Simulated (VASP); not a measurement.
# CdF₂: X-ray absorption with a core hole, by electrons taken from the shell and excited electron

CdF₂, Fm-3m (no. 225), 24 atoms in the cell. PBE, X-ray absorption, supercell core hole; PAW potentials F_GW, Cd_GW (PBE set).

| Electrons taken from the shell | Excited electron | CH_SIGMA | CH_NEDOS | Onset on the program's own scale (eV) | Main peak above the onset (eV) | Time (s) |
|---|---|---|---|---|---|---|
| 0.5 | added to the valence | 0.3 | 2000 | 670.0 | 7.4 | 115 |
| 0.5 | removed | 0.3 | 2000 | 670.1 | 7.4 | 144 |
| 1 | added to the valence | 0.3 | 2000 | 669.7 | 7.3 | 138 |
| 1 | removed | 0.3 | 2000 | 669.7 | 7.3 | 128 |
| 1 | added to the valence | 0.05 | 4000 | ? | ? | 166 |
| 1 | added to the valence | 0.3 | 1000 | 669.8 | 7.3 | 138 |
| 1 | added to the valence | 1.0 | 1000 | 669.4 | 7.6 | 136 |

What would be expected in the open row?

Answer: Onset on the program's own scale (eV): 669.8, Main peak above the onset (eV): 7.2.

## Input of the first row

INCAR:
```
SYSTEM = CdF2
GGA      = PE             ! functional
PREC     = Normal         ! precision mode
ENCUT    = 500            ! plane-wave cutoff, eV
EDIFF    = 1E-5           ! SCF threshold, eV
LREAL    = Auto         
LASPH    = .True.         ! aspherical terms in the spheres
ALGO     = Normal         ! electronic algorithm
NELM     = 120            ! most SCF steps
LWAVE    = .False.        ! write WAVECAR
LCHARG   = .False.        ! write CHGCAR
ISMEAR   = 0              ! smearing method
SIGMA    = 0.1            ! smearing width, eV
ICORELEVEL= 2            
CLNT     = 1            
CLN      = 1            
CLL      = 0            
CLZ      = 0.5          
CH_LSPEC = .True.       
CH_SIGMA = 0.3          
CH_NEDOS = 2000         
CH_AMPLIFICATION= 240.0        
NBANDS   = 278            ! bands
```

KPOINTS:
```
k-points
0
Gamma
  3 3 3
```

POSCAR:
```
CdF2
1.0
    0.0000000000      5.3880000000      5.3880000000
    5.3880000000      0.0000000000      5.3880000000
    5.3880000000      5.3880000000      0.0000000000
F F Cd
1 15 8
Direct
    0.3750000000      0.3750000000      0.3750000000
    0.3750000000      0.3750000000      0.8750000000
    0.3750000000      0.8750000000      0.3750000000
    0.3750000000      0.8750000000      0.8750000000
    0.8750000000      0.3750000000      0.3750000000
    0.8750000000      0.3750000000      0.8750000000
    0.8750000000      0.8750000000      0.3750000000
    0.8750000000      0.8750000000      0.8750000000
    0.1250000000      0.1250000000      0.1250000000
    0.1250000000      0.1250000000      0.6250000000
    0.1250000000      0.6250000000      0.1250000000
    0.1250000000      0.6250000000      0.6250000000
    0.6250000000      0.1250000000      0.1250000000
    0.6250000000      0.1250000000      0.6250000000
    0.6250000000      0.6250000000      0.1250000000
    0.6250000000      0.6250000000      0.6250000000
    0.0000000000      0.0000000000      0.0000000000
    0.0000000000      0.0000000000      0.5000000000
    0.0000000000      0.5000000000      0.0000000000
    0.0000000000      0.5000000000      0.5000000000
    0.5000000000      0.0000000000      0.0000000000
    0.5000000000      0.0000000000      0.5000000000
    0.5000000000      0.5000000000      0.0000000000
    0.5000000000      0.5000000000      0.5000000000
```

Commands:
```
cat potpaw_PBE.64/F_GW/POTCAR potpaw_PBE.64/F_GW/POTCAR potpaw_PBE.64/Cd_GW/POTCAR > POTCAR
mpirun -np 4 vasp_std > vasp.out
```

Changes of the last row against the first:
```
- CLZ = 0.5
- CH_SIGMA = 0.3
- CH_NEDOS = 2000
+ CLZ = 1
+ CH_SIGMA = 1.0
+ CH_NEDOS = 1000
```

VASP 6.6.1 took 115 s on 4 cores (Intel Xeon Platinum 8259CL @ 2.50GHz (Skylake/Cascade Lake)), a shared host.
